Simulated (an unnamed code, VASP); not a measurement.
## CuCl in two plane-wave programs

One calculation is typed for both programs; each brings its own data sets and cutoff. How far apart do they land? The cell is taken from a series of VASP runs on this material, whose earlier steps may have relaxed, scaled or displaced it; both programs get it as it stands.

Program: the unnamed code. Level of theory: plane waves, with VASP 6.6.1 beside it; band structure at LDA, spin-orbit coupling and single point at LDA, spin-orbit coupling. Results are calculated unless marked as measured.

### 1. Set-up

Symmetry: R3m, No. 160, trigonal system. The conventional cell has a = 3.834 Å, b = 3.834 Å, c = 9.206 Å, α = 90.00°, β = 90.00°, γ = 120.00°. Nearest to Cu lie 4 Cl at 2.33 to 2.34 Å. Nearest to Cl lie 4 Cu at 2.33 to 2.34 Å. Farther neighbours and most contacts between anions are not listed.

### 2. The unnamed code: band structure, LDA, spin-orbit coupling

The unnamed code runs on its fully relativistic PAW (standard-fr) files.

The same path points are solved in both programs, so levels can be compared one by one.

The input, input.yaml:

```yaml
crystal:
  lattice:
    - [1.917159045, 1.10687229, 3.06856]
    - [-1.917159045, 1.10687229, 3.06856]
    - [0.0, -2.213744581, 3.06856]
  atoms:
    - { symbol: Cu, position: [0.989664983, 0.989664983, 0.989664983] }
    - { symbol: Cl, position: [0.243335017, 0.243335017, 0.243335017] }
hamiltonian:
  xc: lda
  pseudopotentials: { kind: paw_fr }
magnetization:
  noncollinear: true
  spin_orbit: true
kpoints:
  mp_grid: { grid: [10, 10, 10] }
  band_path:
    path:
      - [0.0, 0.0, 0.0]
      - [0.13333, 0.0, 0.0]
      - [0.3, 0.0, 0.0]
      - [0.46667, 0.0, 0.0]
      - [0.5, 0.05068, -0.05068]
      - [0.5, 0.13515, -0.13515]
      - [0.5, 0.21962, -0.21962]
      - [0.71371, 0.5, 0.28629]
      - [0.63151, 0.5, 0.36849]
      - [0.54932, 0.5, 0.45068]
      - [0.46667, 0.46667, 0.46667]
      - [0.3, 0.3, 0.3]
      - [0.13333, 0.13333, 0.13333]
      - [0.0, 0.0, 0.0]
      - [0.12557, 0.0, -0.12557]
      - [0.22602, 0.0, -0.22602]
      - [0.35159, 0.0, -0.35159]
      - [0.59864, 0.40136, 0.0]
      - [0.55754, 0.44246, 0.0]
      - [0.51644, 0.48356, 0.0]
      - [0.51644, 0.51644, 0.03379]
      - [0.55754, 0.55754, 0.11826]
      - [0.59864, 0.59864, 0.20273]
      - [0.61508, 0.61508, 0.26985]
      - [0.57398, 0.57398, 0.35205]
      - [0.53288, 0.53288, 0.43424]
      - [0.5, 0.0, 0.0]
      - [0.5822, 0.12557, 0.12557]
      - [0.66439, 0.25114, 0.25114]
      - [0.74659, 0.3767, 0.3767]
    npoints: 1
scf:
  occupations: { method: gaussian, width: 0.02 }
  n_extra_bands: 14
output:
  forces: true
  stress: true
  eigenvalues: true
  write_density: true
  write_potential: true
  elf: true
  volumetric_format: npy
```

Run with:

```console
dft run input.yaml --threads 2 --pin off --max-ram 4608MiB --backend cpu --events-out ev --progress --plain --runs-dir out
```

Numbers of over 12 decimals in the logs are rounded to 6 here.

Log:

```text
scf.n_extra_bands = 14 over 26 filled bands (N_el = 26.0): the run solves 40 bands
Engine: dft, aarch64-unknown-linux-gnu
Pseudopotentials: kind: paw_fr
Pseudopotential: Cu, paw_fr, valence charge 19, recommended cutoff 420 eV (normal), Cu.paw#standard-fr
Pseudopotential: Cl, paw_fr, valence charge 7, recommended cutoff 420 eV (normal), Cl.paw#standard-fr
Functional definition: SPW92
  exchange = slater_x
  correlation = pw_c
non-collinear run that drives no moment, with spin-orbit: no starting moment large enough to seed its density (crystal.atoms[].spin), no starting occupations that ask for one, no magnetisation constraint and no magnetic field, so the semilocal B_xc is pinned to zero
Crystal: 2 atoms, lattice volume = 39.070 Å³
Basis set: ecut = 420 eV, 749 PW (Γ)
Bands: 40, of which v1, the nominal top of the filled ones, is band 26 counted from 1 (25 counted from 0)
Symmetry: 6 space group operations + 6 with time reversal
Magnetic group: BNS 160.66 (UNI 1296), of the structure as read, at distance tolerance 3.4e-5 Å
k-points: 116 of 1000 (time reversal used)
Projection manifold: j_resolved (fully-relativistic pseudo-atomic orbitals)
Non-local potential: Cu, projectors of the file, l = 0: 3, l = 1: 4, l = 2: 6, l = 3: 2
Non-local potential: Cl, projectors of the file, l = 0: 2, l = 1: 4, l = 2: 4
PAW form: soft (Blöchl's): semilocal exchange-correlation on the pseudo side does not see the compensation charge
PAW frozen core: Cu, regenerated for the run's functional, and the local potential with it (the file was generated under x = pbe(κ = 0.804, μ = 0.219515), c = pbe(β = 0.066725))
PAW frozen core: Cl, regenerated for the run's functional, and the local potential with it (the file was generated under x = pbe(κ = 0.804, μ = 0.219515), c = pbe(β = 0.066725))
PAW one-centre angular grid: Cu, 590 points (default); XC on 64 Gauss nodes
PAW one-centre angular grid: Cl, 110 points (default); XC on 64 Gauss nodes
Initial density: superposition of atomic densities (chi_scale 0.1, normalization cell, long waves kept (reshape's long-wave potential 0.00 eV rms))
Initial wavefunctions: pseudopotential atomic-orbital guess
Functional: x = slater, c = lda
SCF iter   1: F=—  HF=-7601.636750 eV  |F-HF|=—  |Δ(HF+E_count)|=         —  Δρ=8.60e-2  dr2=2.83e0  dr2_m=0.00e0 (ungated)  ethr=3.10e-3  |M|=0.00e0 ∫|m|=0.00e0 μB  |m|>n=0.0e0 m-floor=0.0e0 τ_xc=0.0e0  β_m=0.30  ⟨swp⟩=7.0  Hψ=22940  notcnv=0  defer=188
preconditioner: auto → none  [insulator: Δε(μ)=1.536 eV  Ē_g=14.027 eV  σ=0.020 eV  W_gap=1.00  n_scr=14 (ndim 8)  ℏωp=25.2 eV  f_vac=0.089  D(μ)=0.00/eV (n_scr^D=0)  ε∞_Penn≈4.2]
SCF iter   2: F=—  HF=-7600.924895 eV  |F-HF|=—  |Δ(HF+E_count)|=   7.12e-1  Δρ=4.13e-2  dr2=2.51e-1  dr2_m=0.00e0 (ungated)  ethr=3.10e-3  |M|=0.00e0 ∫|m|=0.00e0 μB  |m|>n=0.0e0 m-floor=0.0e0 τ_xc=0.0e0  β_m=0.27  ⟨swp⟩=3.2  Hψ=9565  notcnv=0  defer=844
SCF iter   3: F=—  HF=-7600.842158 eV  |F-HF|=—  |Δ(HF+E_count)|=   8.27e-2  Δρ=1.31e-2  dr2=5.17e-2  dr2_m=0.00e0 (ungated)  ethr=9.65e-4  |M|=0.00e0 ∫|m|=0.00e0 μB  |m|>n=0.0e0 m-floor=0.0e0 τ_xc=0.0e0  β_m=0.37  ⟨swp⟩=2.1  Hψ=7732  notcnv=0  defer=844
SCF iter   4: F=—  HF=-7600.839347 eV  |F-HF|=—  |Δ(HF+E_count)|=   2.81e-3  Δρ=9.98e-3  dr2=1.35e-2  dr2_m=0.00e0 (ungated)  ethr=1.99e-4  |M|=0.00e0 ∫|m|=0.00e0 μB  |m|>n=0.0e0 m-floor=0.0e0 τ_xc=0.0e0  β_m=0.54  ⟨swp⟩=2.5  Hψ=6652  notcnv=0  defer=844
SCF iter   5: F=—  HF=-7600.847408 eV  |F-HF|=—  |Δ(HF+E_count)|=   8.06e-3  Δρ=3.61e-3  dr2=2.21e-3  dr2_m=0.00e0 (ungated)  ethr=5.20e-5  |M|=0.00e0 ∫|m|=0.00e0 μB  |m|>n=0.0e0 m-floor=0.0e0 τ_xc=0.0e0  β_m=0.66  ⟨swp⟩=2.0  Hψ=7340  notcnv=0  defer=844
SCF iter   6: F=—  HF=-7600.848344 eV  |F-HF|=—  |Δ(HF+E_count)|=   9.36e-4  Δρ=1.71e-4  dr2=4.97e-6  dr2_m=0.00e0 (ungated)  ethr=8.49e-6  |M|=0.00e0 ∫|m|=0.00e0 μB  |m|>n=0.0e0 m-floor=0.0e0 τ_xc=0.0e0  β_m=0.76  ⟨swp⟩=2.0  Hψ=5736  notcnv=0  defer=844
SCF iter   7: F=—  HF=-7600.848345 eV  |F-HF|=—  |Δ(HF+E_count)|=   5.65e-7  Δρ=2.37e-5  dr2=1.69e-7  dr2_m=0.00e0 (ungated)  ethr=1.91e-8  |M|=0.00e0 ∫|m|=0.00e0 μB  |m|>n=0.0e0 m-floor=0.0e0 τ_xc=0.0e0  β_m=0.75  ⟨swp⟩=2.6  Hψ=6878  notcnv=0  defer=844
SCF iter   8: F=-7600.848345 eV  HF=-7600.848345 eV  |F-HF|=2.19e-8  |Δ(HF+E_count)|=   4.71e-8  Δρ=8.48e-6  dr2=2.77e-8  dr2_m=0.00e0 (ungated)  ethr=3.85e-10  |M|=0.00e0 ∫|m|=0.00e0 μB  |m|>n=0.0e0 m-floor=0.0e0 τ_xc=0.0e0  ⟨swp⟩=14.1  Hψ=30475  notcnv=0
SCF 1 converged in 8 iterations: F = -7600.848345 eV  dr2 = 2.77e-8
  greatest PAW one-centre occupation: 1.000 electrons in one spin orbital (limit 2), on the Cu atom at site 0 (counted from 0), in its partial waves of l = 0
NSCF: frozen V_eff on 30 k-points
SCF converged after 8 iterations
Magnetization: |M| = 0.0000 μB,  M = (+0.0000, +0.0000, +0.0000) μB
Absolute magnetization: 0.0000 μB (∫|m|)
  site 0: m = (+0.0000, +0.0000, +0.0000) μB, |m| = 0.0000 μB  (R = 0.96 Å)
  site 1: m = (+0.0000, +0.0000, +0.0000) μB, |m| = 0.0000 μB  (R = 0.96 Å)
Free energy (F): -7600.848345 eV
Harris-Foulkes:  -7600.848345 eV  (|F-HF|=2.19e-8)
Internal energy: -7600.848345 eV  (E = F + TS)
E sigma→0 (E₀):  -7600.848345 eV
Fermi energy:    7.367724 eV
--- Per-component energies (eV) ---
  E_band       = -522.295243
  E_kinetic    = 461.883439
  E_local      = -5846.804293  (includes V_loc(G=0)·N_el)
  E_nonlocal   = 440.556502
  E_hartree    = 2565.868440
  E_xc         = -192.104129
  E_vxc        = -233.229416  (∫ρ·V_xc dr)
  E_paw        = -2232.953860  (= ΣΔE_a)
  E_vpaw       = -476.428874  (= ΣTr[D̂ρ^β])
  E_aug_tail   = 0.000302  (compensation charges beyond the density's cutoff)
  E_ewald      = -2797.937703
  E_core_change = 0.642956  (= ΣΔE_core)
  E_smearing   = -0.000000  (= −TS)
  E_closure    = 0.000000  (closes the sum)
  Σ components = -7600.848345   (vs F -7600.848345, Δ=0.00e0)
--- Forces (eV/Å), atoms counted from 1 ---
  atom   1  Cu     0.00000000    -0.00000000     0.00204206
  atom   2  Cl    -0.00000000     0.00000000    -0.00213008
  max |Σ_I F_I| component: 8.80e-5 eV/Å
--- Stress (GPa, compression-positive) ---
       -6.174255       0.000000      -0.000000
        0.000000      -6.174255      -0.000000
        0.000000      -0.000000      -5.199858
  P = ⅓ Tr σ = -5.8495 GPa (-58.495 kbar)
--- Band table (eV; the first three rows and the last of 116) ---
  k-point 0: bands = [... 22 lower, 7.1089, 7.1089, 7.1902, 7.1902, 7.5452, 7.5452, 13.5663, 13.5663, ... 10 higher]
  k-point 1: bands = [... 22 lower, 7.0226, 7.0720, 7.1127, 7.1173, 8.0565, 8.0579, 13.4062, 13.4113, ... 10 higher]
  k-point 2: bands = [... 22 lower, 6.8612, 6.9451, 6.9801, 6.9880, 8.8711, 8.8722, 13.0794, 13.0833, ... 10 higher]
  k-point 115: bands = [... 22 lower, 6.4857, 6.4857, 6.6215, 6.6215, 9.8084, 9.8084, 13.9612, 13.9612, ... 10 higher]
```

Run time: 52 s. Hardware: 2 threads of Arm Neoverse N1, shared host; peak memory 0.61 GiB.

The column dr2 measures how far the density is from self-consistency, as an energy; F and HF (Harris–Foulkes) agree once it is small.

### 3. VASP: band structure, LDA, spin-orbit coupling

The same cell, functional (in two slightly different forms), mesh and smearing now go to VASP, with its own data sets and cutoff.

Lines of VASP's logs that name or quote its potential files are left out.

The input, INCAR:

```
SYSTEM = CuCl
PREC = Accurate
ENCUT = 400
EDIFF = 1E-06
NELM = 100
ISMEAR = 0
SIGMA = 0.02
LREAL = .FALSE.
ALGO = Normal
GGA = CA
LNONCOLLINEAR = .TRUE.
MAGMOM = 0 0 0 0 0 0
NBANDS = 30
GGA_COMPAT = .FALSE.
LASPH = .TRUE.
LSORBIT = .TRUE.
LMAXMIX = 4
LORBIT = 11
LWAVE = .FALSE.
LCHARG = .FALSE.
KPAR = 4
ISIF = 2
```

The input, POSCAR:

```
CuCl
1.0
    1.9171590450      1.1068722900      3.0685600000
   -1.9171590450      1.1068722900      3.0685600000
    0.0000000000     -2.2137445810      3.0685600000
Cu Cl
1 1
Direct
    0.9896649830      0.9896649830      0.9896649830
    0.2433350170      0.2433350170      0.2433350170
```

The input, KPOINTS:

```
Automatic mesh
0
Gamma
10 10 10
0 0 0
```

The input, KPOINTS_OPT:

```
Line mode
16
Line-mode
Reciprocal
  0.00000000   0.00000000   0.00000000 GAMMA
  0.50000000   0.00000000   0.00000000 L

  0.50000000   0.00000000   0.00000000 L
  0.50000000   0.25340969  -0.25340969 B1

  0.74659031   0.50000000   0.25340969 B
  0.50000000   0.50000000   0.50000000 Z

  0.50000000   0.50000000   0.50000000 Z
  0.00000000   0.00000000   0.00000000 GAMMA

  0.00000000   0.00000000   0.00000000 GAMMA
  0.37670484   0.00000000  -0.37670484 X

  0.62329516   0.37670484   0.00000000 Q
  0.50000000   0.50000000   0.00000000 F

  0.50000000   0.50000000   0.00000000 F
  0.62329516   0.62329516   0.25340969 P1

  0.62329516   0.62329516   0.25340969 P1
  0.50000000   0.50000000   0.50000000 Z

  0.50000000   0.00000000   0.00000000 L
  0.74659031   0.37670484   0.37670484 P
```

PAW data sets: Cu and Cl (LDA family, release 64).

Run with:

```console
mpirun -np 4 vasp_ncl
```

Log:

```text
[banner, memory and clock lines left out]
running    4 mpi-ranks, on    1 nodes
 distrk:  each k-point on    1 cores,    4 groups
 distr:  one band on    1 cores,    1 groups

 POSCAR found type information on POSCAR CuCl
 POSCAR found :  2 types and       2 ions
 LDA part: xc-table for (Slater(with rela. corr.)+CA(PZ))
 , standard interpolation
 POSCAR, INCAR and KPOINTS ok, starting setup
 FFT: planning ... GRIDC
 FFT: planning ... GRID_SOFT
 FFT: planning ... GRID
 WAVECAR not read
 entering main loop
       N       E                     dE             d eps       ncg     rms          rms(c)
DAV:   1     0.148884430272E+03    0.14888E+03   -0.66280E+03 13246   0.124E+03
DAV:   2     0.111085918594E+02   -0.13778E+03   -0.12765E+03 13848   0.297E+02
DAV:   3    -0.706611503760E+01   -0.18175E+02   -0.17565E+02 16180   0.122E+02
DAV:   4    -0.793838593532E+01   -0.87227E+00   -0.86834E+00 17354   0.272E+01
DAV:   5    -0.797761119276E+01   -0.39225E-01   -0.39217E-01 18670   0.542E+00    0.571E+00
DAV:   6    -0.784364410171E+01    0.13397E+00   -0.18087E+00 17324   0.392E+01    0.334E+00
DAV:   7    -0.774758533546E+01    0.96059E-01   -0.57636E-01 17418   0.220E+01    0.189E+00
DAV:   8    -0.774277686637E+01    0.48085E-02   -0.14674E-02 19280   0.121E+00    0.619E-01
DAV:   9    -0.774115508500E+01    0.16218E-02   -0.42481E-03 19724   0.196E+00    0.687E-02
DAV:  10    -0.774120418994E+01   -0.49105E-04   -0.57316E-04 19112   0.255E-01    0.435E-02
DAV:  11    -0.774120449765E+01   -0.30771E-06   -0.43851E-05 21446   0.150E-01    0.149E-02
DAV:  12    -0.774120541447E+01   -0.91682E-06   -0.79904E-06 18082   0.320E-02
   1 F= -.77412054E+01 E0= -.77412054E+01  d E =-.467937E-16  mag=    -0.0000     0.0000     0.0000
 Start KPOINTS_OPT (optional k-point list driver)
k-point batch [1-144\144]
       N       E                     dE             ncg
DAV:   1     0.211337033216E+05   -0.43099E+05     8684
DAV:   2     0.144461389180E+04   -0.19689E+05     9114
DAV:   3    -0.118419553077E+04   -0.26288E+04    10482
DAV:   4    -0.131182888090E+04   -0.12763E+03    11120
DAV:   5    -0.131756261402E+04   -0.57337E+01    12262
DAV:   6    -0.131775192377E+04   -0.18931E+00    11996
DAV:   7    -0.131775418346E+04   -0.22597E-02    12404
DAV:   8    -0.131775420810E+04   -0.24647E-04     9376
DAV:   9    -0.131775420890E+04   -0.80071E-06     6688
```

Parts of OUTCAR (step 3):

```text
ion  position               nearest neighbor table
   1  0.990  0.990  0.990-   2 2.33   2 2.33   2 2.33   2 2.34
   2  0.243  0.243  0.243-   1 2.33   1 2.33   1 2.33   1 2.34

  LATTYP: Found a trigonal (rhomboedric) cell.
 ALAT       =     3.7837449100
 COS(alpha) =     0.4865447700

 Subroutine GETGRP returns: Found  6 space group operations
 (whereof  6 operations were pure point group operations)

The static configuration has the point symmetry C_3v.

 Found    220 irreducible k-points:

   k-points           NKPTS =    220   k-points in BZ     NKDIM =    220   number of bands    NBANDS=     30

   dimension x,y,z NGX =    28 NGY =   28 NGZ =   28
   dimension x,y,z NGXF=    56 NGYF=   56 NGZF=   56

   ENCUT  =  400.0 eV  29.40 Ry    5.42 a.u.   6.17  6.17  6.17*2*pi/ulx,y,z

   NELECT =      18.0000    total number of electrons

 k-points in reciprocal lattice and weights: Automatic mesh
   0.00000000  0.00000000  0.00000000       0.001
   0.10000000  0.00000000  0.00000000       0.003
  -0.10000000 -0.00000000  0.00000000       0.003
   0.20000000  0.00000000  0.00000000       0.003
  -0.20000000 -0.00000000  0.00000000       0.003
   0.30000000  0.00000000 -0.00000000       0.003
  -0.30000000 -0.00000000  0.00000000       0.003
   0.40000000  0.00000000 -0.00000000       0.003
  -0.40000000  0.00000000  0.00000000       0.003
[...]
-0.40000000  0.50000000  0.40000000       0.006
   0.50000000  0.50000000  0.50000000       0.001

 average (electrostatic) potential at core
       1 -66.9702       2 -97.1261

 E-fermi :   3.8369

 k-point     1 :       0.0000    0.0000    0.0000
  band No.  band energies     occupation
    ...
     14       3.6399      1.00000
     15       3.6527      1.00000
     16       3.6527      1.00000
     17       3.7345      1.00000
     18       3.7345      1.00000
     19       4.1172      0.00000
     20       4.1172      0.00000
     21      10.2250      0.00000
     22      10.2250      0.00000
     23      10.3273      0.00000
    ...

 k-point     2 :       0.1000    0.0000    0.0000
  band No.  band energies     occupation
    ...
     14       3.3589      1.00000
     15       3.5666      1.00000
     16       3.6160      1.00000
     17       3.6572      1.00000
     18       3.6619      1.00000
     19       4.6238      0.00000
     20       4.6252      0.00000
     21      10.0542      0.00000
     22      10.0594      0.00000
     23      10.4263      0.00000
    ...

 k-point     3 :      -0.1000   -0.0000    0.0000
  band No.  band energies     occupation
    ...
     14       3.3589      1.00000
     15       3.5666      1.00000
     16       3.6160      1.00000
     17       3.6572      1.00000
     18       3.6619      1.00000
     19       4.6238      0.00000
     20       4.6252      0.00000
     21      10.0542      0.00000
     22      10.0594      0.00000
     23      10.4263      0.00000
    ...

  Total       -1.5508459     -1.5508459     -1.3180731      0.0000000      0.0000000      0.0000000
  in kB      -63.5971573    -63.5971572    -54.0515979      0.0000000      0.0000000      0.0000000
  external PRESSURE =     -60.4153041 kB  Pullay stress =       0.0000000 kB

  energy-cutoff  :      400.00
  volume of cell :       39.07
      direct lattice vectors                 reciprocal lattice vectors
     1.917159045  1.106872290  3.068560000     0.260802567  0.150574432  0.108628586
    -1.917159045  1.106872290  3.068560000    -0.260802567  0.150574432  0.108628586
     0.000000000 -2.213744581  3.068560000     0.000000000 -0.301148864  0.108628586

 POSITION                                       TOTAL-FORCE (eV/Angst)
 -----------------------------------------------------------------------------------
      0.00000     -0.00000      9.11054         0.000000     -0.000000      0.001013
      0.00000     -0.00000      2.24006         0.000000      0.000000     -0.001013
 -----------------------------------------------------------------------------------
    total drift:                               -0.000000     -0.000000     -0.000477

  FREE ENERGIE OF THE ION-ELECTRON SYSTEM (eV)
  ---------------------------------------------------
  free  energy   TOTEN  =        -7.7412054145 eV

  energy  without entropy=       -7.7412054145  energy(sigma->0) =       -7.74120541

 Spin-Orbit-Coupling matrix elements
 Ion:    1  E_soc:     -0.0093053
 Ion:    2  E_soc:     -0.0032101

 total charge
# of ion       s       p       d       tot
------------------------------------------
    1        0.290   0.270   9.380   9.940
    2        1.581   3.468   0.000   5.049
--------------------------------------------------
tot          1.871   3.737   9.380  14.989

 magnetization (x)
# of ion       s       p       d       tot
------------------------------------------
    1        0.000   0.000   0.000   0.000
    2       -0.000   0.000   0.000  -0.000
--------------------------------------------------
tot         -0.000   0.000   0.000   0.000

 magnetization (y)
# of ion       s       p       d       tot
------------------------------------------
    1        0.000   0.000   0.000   0.000
    2       -0.000   0.000   0.000  -0.000
--------------------------------------------------
tot         -0.000   0.000   0.000   0.000

 magnetization (z)
# of ion       s       p       d       tot
------------------------------------------
    1        0.000   0.000   0.000   0.000
    2        0.000   0.000   0.000   0.000
--------------------------------------------------
tot          0.000   0.000   0.000   0.000

[... 3 further parts left out ...]
```

The run ends at a pressure of -6.04 GPa, with forces up to 0.0010 eV/Å.

[end of part 1 of 2]

[Lines on the potential files, build, host, timing and source positions are cut from VASP's logs without a mark.]

[Logs are printed without paths, hosts, clocks, repeated set-up lines and the standing remarks that a program may print on its own settings, such as how far it seeks lower states.]

[Hosts, paths, dates, database ids (printed as entryN), source tags and the programs' standing remarks are cut or masked in the printed files.]
